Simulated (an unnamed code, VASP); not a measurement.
# GeSe in two plane-wave programs

Wanted: the spread between two codes on one cell, functional and k mesh. The cell is taken from a series of runs on this material, whose earlier steps may have relaxed, scaled, displaced or heated it; both programs get it as it stands.

Main program and level: unnamed code; plane waves, with VASP 6.6.1 beside it; PBEsol.

In doubt: the program warns that the response may not be converged on this k-mesh, which bears on the force constants and all frequencies.

## Step 1: The structure

The structure is trigonal, space group R3m (No. 160). The conventional cell has a = 3.919 Å, b = 3.919 Å, c = 9.873 Å, α = 90.00°, β = 90.00°, γ = 120.00°. Ge has 6 Se at 2.67 to 2.94 Å nearest. Se has 6 Ge at 2.67 to 2.94 Å nearest. Farther neighbours and most contacts between anions are not listed.

## Step 2: unnamed code: zone-centre phonons, PBEsol

The unnamed code runs on its PAW soft_1 files.

Second derivatives magnify differences that forces hide, and they need a tight electronic threshold.

The input, input.yaml:

```yaml
crystal:
  lattice:
    - [1.9594480058, 1.1312878336, 3.2909276843]
    - [-1.9594480058, 1.1312878336, 3.2909276843]
    - [0.0, -2.2625756672, 3.2909276843]
  atoms:
    - { symbol: Ge, position: [0.9876757111, 0.9876757111, 0.9876757111] }
    - { symbol: Se, position: [0.5116573977, 0.5116573977, 0.5116573977] }
kpoints:
  mp_grid: { grid: [12, 12, 12] }
hamiltonian:
  xc: pbesol
  pseudopotentials: { kind: paw, paw: { folder: soft_1 }, xc_functional: pbe }
scf:
  occupations: { method: fixed }
output:
  eigenvalues: true
phonons:
  method: dfpt
  dielectric: true
  rigid_motions: translations
```

The run is started by

```bash
> dft run input.yaml --threads 4 --pin off --max-ram 10240MiB --backend cpu --events-out ev --progress --plain --runs-dir out
```

Numbers of over 12 decimals in the logs are rounded to 6 here.

Output:

```text
Engine: dft, x86_64-unknown-linux-gnu
Pseudopotentials: kind: paw
Pseudopotential: Ge, paw, valence charge 14, recommended cutoff 420 eV (normal), soft_1/Ge.paw
Pseudopotential: Se, paw, valence charge 16, recommended cutoff 420 eV (normal), soft_1/Se.paw
Functional definition: PBEsol
  exchange = pbesol_x
  correlation = pbesol_c
Crystal: 2 atoms, lattice volume = 43.770 Å³
Basis set: ecut = 420 eV, 875 PW (Γ), exchange–correlation on 54×54×54 points (8 copies of the dense FFT grid, shifted against one another)
Bands: 19, of which v1, the nominal top of the filled ones, is band 15 counted from 1 (14 counted from 0)
Symmetry: 6 space group operations
k-points: 476 of 1728 (irreducible under 2 space group operations, time reversal used)
Non-local potential: Ge, projectors of the file, l = 0: 2, l = 1: 2, l = 2: 3, l = 3: 1
Non-local potential: Se, projectors of the file, l = 0: 2, l = 1: 2, l = 2: 3, l = 3: 1
PAW form: soft (Blöchl's): semilocal exchange-correlation on the pseudo side does not see the compensation charge
PAW frozen core: Ge, regenerated for the run's functional, and the local potential with it (the file was generated under x = pbe(κ = 0.804, μ = 0.219515), c = pbe(β = 0.066725))
PAW frozen core: Se, regenerated for the run's functional, and the local potential with it (the file was generated under x = pbe(κ = 0.804, μ = 0.219515), c = pbe(β = 0.066725))
PAW one-centre angular grid: Ge, 590 points (default); XC on 64 Gauss nodes
PAW one-centre angular grid: Se, 590 points (default); XC on 64 Gauss nodes
Initial density: superposition of atomic densities (chi_scale 0.1, normalization cell, long waves kept (reshape's long-wave potential 0.00 eV rms))
Initial wavefunctions: pseudopotential atomic-orbital guess
Functional: x = pbesol(κ = 0.804, μ = 0.123457), c = pbesol(β = 0.046)
SCF iter   1: F=—  HF=-9678.396236 eV  |F-HF|=—  |Δ(HF+E_count)|=         —  Δρ=3.18e-2  dr2=5.29e-1  ethr=3.10e-3  ⟨swp⟩=4.2  Hψ=35992  notcnv=0  defer=317
preconditioner: auto → none  [insulator: Δε(μ)=0.368 eV  Ē_g=10.111 eV  n_scr=14 (ndim 8)  ℏωp=17.7 eV  f_vac=0.000  ε∞_Penn≈4.1]
SCF iter   2: F=—  HF=-9678.240120 eV  |F-HF|=—  |Δ(HF+E_count)|=   1.56e-1  Δρ=1.32e-2  dr2=8.60e-2  ethr=1.76e-3  ⟨swp⟩=3.9  Hψ=20151  notcnv=0  defer=739
SCF iter   3: F=—  HF=-9678.212781 eV  |F-HF|=—  |Δ(HF+E_count)|=   2.73e-2  Δρ=6.79e-3  dr2=1.21e-2  ethr=2.87e-4  ⟨swp⟩=3.2  Hψ=17240  notcnv=0  defer=932
SCF iter   4: F=—  HF=-9678.210446 eV  |F-HF|=—  |Δ(HF+E_count)|=   2.33e-3  Δρ=8.83e-4  dr2=2.23e-4  ethr=4.03e-5  ⟨swp⟩=3.0  Hψ=17150  notcnv=0  defer=934
SCF iter   5: F=—  HF=-9678.210548 eV  |F-HF|=—  |Δ(HF+E_count)|=   1.02e-4  Δρ=2.06e-4  dr2=7.40e-6  ethr=7.42e-7  ⟨swp⟩=2.0  Hψ=17139  notcnv=0  defer=949
SCF iter   6: F=—  HF=-9678.210557 eV  |F-HF|=—  |Δ(HF+E_count)|=   9.06e-6  Δρ=2.62e-5  dr2=3.90e-7  ethr=2.47e-8  ⟨swp⟩=2.0  Hψ=16184  notcnv=0  defer=524
SCF iter   7: F=—  HF=-9678.210557 eV  |F-HF|=—  |Δ(HF+E_count)|=   2.08e-7  Δρ=4.59e-6  dr2=1.43e-8  ethr=1.30e-9  ⟨swp⟩=2.0  Hψ=13804  notcnv=0
SCF iter   8: F=—  HF=-9678.210557 eV  |F-HF|=—  |Δ(HF+E_count)|=   8.87e-9  Δρ=1.18e-6  dr2=2.40e-10  ethr=4.75e-11  ⟨swp⟩=2.1  Hψ=15046  notcnv=0
SCF iter   9: F=-9678.210557 eV  HF=-9678.210557 eV  |F-HF|=1.46e-11  |Δ(HF+E_count)|=  2.78e-10  Δρ=2.14e-7  dr2=2.59e-11  ethr=1.00e-12  ⟨swp⟩=6.8  Hψ=49586  notcnv=0
SCF 1 converged in 9 iterations: F = -9678.210557 eV  dr2 = 2.59e-11
  greatest PAW one-centre occupation: 1.000 electrons in one spin orbital (limit 2), on the Se atom at site 1 (counted from 0), in its partial waves of l = 2
NSCF: frozen V_eff on 250 k-points
DFPT response loops at Γ: preconditioner auto → none (the input reference at scf.mixing.eps_inf says where Resta's filter doesn't serve); β = 0.50; Broyden in place of MSR1
── the response to a field inside a basis, on 18×18×18 k-points: an SCF that follows is theirs, and a resumed run solves both again ──
Bands: 16, of which v1, the nominal top of the filled ones, is band 15 counted from 1 (14 counted from 0)
k-points: 570 of 5832 (time reversal used)
Initial density: handed on by an earlier stage of this run
Initial wavefunctions: pseudopotential atomic-orbital guess (no wavefunctions were taken with the density)
Eigensolver: Dense (570 Hₖ)
SCF iter   1: F=—  HF=-9678.207633 eV  |F-HF|=—  |Δ(HF+E_count)|=         —  Δρ=9.78e-5  dr2=2.41e-6  ethr=1.00e-1
preconditioner: auto → none  [insulator: Δε(μ)=0.410 eV  Ē_g=17.448 eV  n_scr=14 (ndim 8)  ℏωp=25.1 eV  f_vac=0.006  ε∞_Penn≈3.1]
SCF iter   2: F=—  HF=-9678.207633 eV  |F-HF|=—  |Δ(HF+E_count)|=   4.94e-7  Δρ=5.66e-5  dr2=6.01e-7  ethr=8.04e-9
SCF iter   3: F=—  HF=-9678.207633 eV  |F-HF|=—  |Δ(HF+E_count)|=   2.41e-7  Δρ=1.88e-5  dr2=1.64e-7  ethr=2.00e-9
SCF iter   4: F=-9678.207633 eV  HF=-9678.207633 eV  |F-HF|=9.93e-10  |Δ(HF+E_count)|=   2.38e-8  Δρ=5.65e-6  dr2=6.08e-9  ethr=5.45e-10
SCF 1 converged in 4 iterations: F = -9678.207633 eV  dr2 = 6.08e-9
DFPT response loops at Γ: mixed as the last ones told, above
WARN: field response: inside a basis, on 18×18×18 points, no mesh in reach settles it: take ε∞, Z* and everything formed from them with what they may err, as stated (eps_inf_uncertainty, zstar_uncertainty_e), and compare with field_mesh: kpoints on a denser kpoints.mp_grid
WARN: field response: ε∞ stands inside a basis, on 18×18×18 points; the force constants stand on the 12×12×12 k-mesh, whose period is 5.66 times the interband length at k = (0.0000, 0.0000, -0.5000), direct gap 0.391 eV, under 14: take them and everything formed from them as unconverged, and compare with a denser kpoints.mp_grid
SCF converged after 9 iterations
Free energy (F): -9678.210557 eV
Harris-Foulkes:  -9678.210557 eV  (|F-HF|=1.46e-11)
Internal energy: -9678.210557 eV  (E = F + TS)
E sigma→0 (E₀):  -9678.210557 eV
Fermi energy:    9.327339 eV
--- Per-component energies (eV) ---
  E_band       = -511.221427
  E_kinetic    = 201.957000
  E_local      = -4547.694780  (includes V_loc(G=0)·N_el)
  E_nonlocal   = -138.749303
  E_hartree    = 2298.958724
  E_xc         = -156.377439
  E_vxc        = -156.091602  (∫ρ·V_xc dr)
  E_paw        = -4051.770002  (= ΣΔE_a)
  E_vpaw       = -468.559849  (= ΣTr[D̂ρ^β])
  E_aug_tail   = -0.000366  (compensation charges beyond the density's cutoff)
  E_ewald      = -3286.460781
  E_core_change = 1.926390  (= ΣΔE_core)
  E_smearing   = -0.000000  (= −TS)
  E_closure    = -0.000000  (closes the sum)
  Σ components = -9678.210557   (vs F -9678.210557, Δ=0.00e0)
--- Band table (eV; the first three rows and the last of 476) ---
  k-point 0: bands = [... 11 lower, 4.0994, 7.0614, 7.1225, 7.1225, 12.9787, 13.4314, 13.4314, 15.7068]
  k-point 1: bands = [... 11 lower, 3.7149, 7.0324, 7.1112, 7.4019, 12.7184, 13.1278, 13.1768, 15.4839]
  k-point 2: bands = [... 11 lower, 2.8487, 7.0256, 7.0864, 7.8961, 12.0831, 12.4267, 12.4936, 15.4170]
  k-point 475: bands = [... 11 lower, -0.0005, 7.3100, 7.3100, 9.0472, 10.3436, 10.3436, 10.4008, 18.3550]
--- Phonons (Γ-DFPT): 4 representative perturbations + reference, on 476 of 1728 k-points (Σ response iterations 12) ---
  k mesh reduced under 2 symmetry operations, with k and −k counted as one. Each operation leaves every solved perturbation unchanged. A smaller set is not considered because the run solves the response to a homogeneous field
  ASR residual: 1.232e-4 → 0.000e0 eV/Å²; symmetrization residual: 1.300e-5 eV/Å²
  ASR residual per site (eV/Å²): 3.44e-5 1.23e-4
  Γ frequencies (cm⁻¹): 0.00 0.00 0.00 72.02 72.02 122.33
  ε∞ (high-frequency dielectric tensor):
       44.110150     0.000000    -0.000000
        0.000000    44.110150    -0.000000
       -0.000000    -0.000000    45.364435
  ε⁰ (static dielectric tensor: ions relaxed, cell fixed):
      232.842004     0.000000    -0.000000
        0.000000   232.842004    -0.000000
       -0.000000    -0.000000    83.942473
  ε⁰ − ε∞ (ionic part):
      188.731853     0.000000    -0.000000
        0.000000   188.731853    -0.000000
       -0.000000    -0.000000    38.578038
  softest optical mode at Γ: 72.02 cm⁻¹; the repairs (sum rule, projections) moved no ω² at Γ by more than (0.85 cm⁻¹)²
  Born effective charges Z* (e; rows j = field, columns β = displacement):
    site 0:
         5.73943    0.00000   -0.00000
         0.00000    5.73943   -0.00000
        -0.00000   -0.00000    4.40776
    site 1:
        -5.73943   -0.00000    0.00000
        -0.00000   -5.73943    0.00000
         0.00000    0.00000   -4.40776
  Z* charge neutrality: 1.328e-2 e pre-enforcement
  solved inside a basis spanned on kpoints, on 18×18×18 k-points, which do not settle them: ε∞ is read to err by 1.1e1, Z* by 1.4e0 e (field_mesh: kpoints solves on kpoints); Z* is corrected for what the basis lacks
  optical modes at Γ without the LO–TO term, one row a degenerate level:
      ω (cm⁻¹)  modes    IR ((D/Å)²/amu)
         72.02      2            40.1742
        122.33      1            11.8472
  optical modes at Γ + LO–TO along q̂ = [1.0000, 0.0000, 0.0000]:
      ω (cm⁻¹)  modes    IR ((D/Å)²/amu)
         72.02      1            20.0871
        122.33      1            11.8472
        165.46      1            20.0871
  optical modes at Γ + LO–TO along q̂ = [0.0000, 1.0000, 0.0000]:
      ω (cm⁻¹)  modes    IR ((D/Å)²/amu)
         72.02      1            20.0871
        122.33      1            11.8472
        165.46      1            20.0871
  optical modes at Γ + LO–TO along q̂ = [0.0000, 0.0000, 1.0000]:
      ω (cm⁻¹)  modes    IR ((D/Å)²/amu)
         72.02      2            40.1742
        166.40      1            11.8472
```

Run time: 65 s. Hardware: 4 threads of Intel Xeon 6975P-C (Granite Rapids), shared host; peak memory 2.5 GiB.

(Part 1 of 3 ends here.)

[Lines on the potential files, build, host, timing and source positions are cut from VASP's logs without a mark.]

[Logs are printed without paths, hosts, clocks, repeated set-up lines and the standing remarks that a program may print on its own settings, such as how far it seeks lower states.]

[Hosts, paths, dates, database ids (printed as entryN), source tags and the programs' standing remarks are cut or masked in the printed files.]

[VASP runs that did not converge can be left out without a line of their own.]
